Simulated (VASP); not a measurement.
YHg: single point with r2SCAN

YHg:

```xyz
2
Lattice="3.6800 0.0000 0.0000 0.0000 3.6800 0.0000 0.0000 0.0000 3.6800" Properties=species:S:1:pos:R:3 pbc="T T T"
Y     1.8400    1.8400    1.8400
Hg    0.0000   -0.0500    0.0000
```

- Program: VASP 6.6.1
- Task: single point
- Functional: r2SCAN
- Potentials or basis: VASP PAW PBE potentials, release 64 (Y_sv, Hg)
- Cutoff: 520 eV
- k mesh: 8 × 8 × 8
- Occupations: methfessel-paxton, width 0.05 eV
- Spin: no spin polarisation
- Dipole correction: no
- Further INCAR settings: ALGO = Normal; EDIFF = 1e-06; NBANDS = 18

| Property | Result |
| --- | --- |
| Pressure | 1.7 GPa |
| Largest force | 0.124 eV/Å |
| Band gap on the k mesh | zero (an odd number of electrons rules out a gap without spin polarisation) |

Forces on the atoms (eV/Å):
```
Y    0.000 -0.124  0.000
Hg   0.000  0.124  0.000
```

Levels at points of the mesh, in eV from the Fermi level:
| k point | band 10 | band 11 | band 12 | band 13 | band 14 | band 15 |
| --- | --- | --- | --- | --- | --- | --- |
| (0.00, 0.00, 0.00) | -7.60 | 0.40 | 0.41 | 4.04 | 4.04 | 4.05 |
| (0.50, 0.00, 0.00) | -5.37 | -3.78 | 0.20 | 1.14 | 1.14 | 3.82 |
| (0.00, 0.50, 0.00) | -5.37 | -3.78 | 0.20 | 1.14 | 1.14 | 3.82 |
| (0.50, 0.50, 0.00) | -4.82 | -0.76 | -0.76 | 0.73 | 3.06 | 3.06 |
| (0.50, 0.00, 0.50) | -4.83 | -0.75 | -0.75 | 0.73 | 3.06 | 3.06 |
| (0.50, 0.50, 0.50) | -2.26 | -2.17 | -2.17 | -1.96 | 5.12 | 5.12 |

Run time: 2.5 min on 1 thread of Intel(R) Xeon(R) Platinum 8488C (Sapphire Rapids) (shared host), peak memory 0.23 GiB.

Caveat: the PAW data sets were made with another functional, which shifts forces and pressure a little; spin-orbit coupling is left out, which moves the levels of the heavy elements.
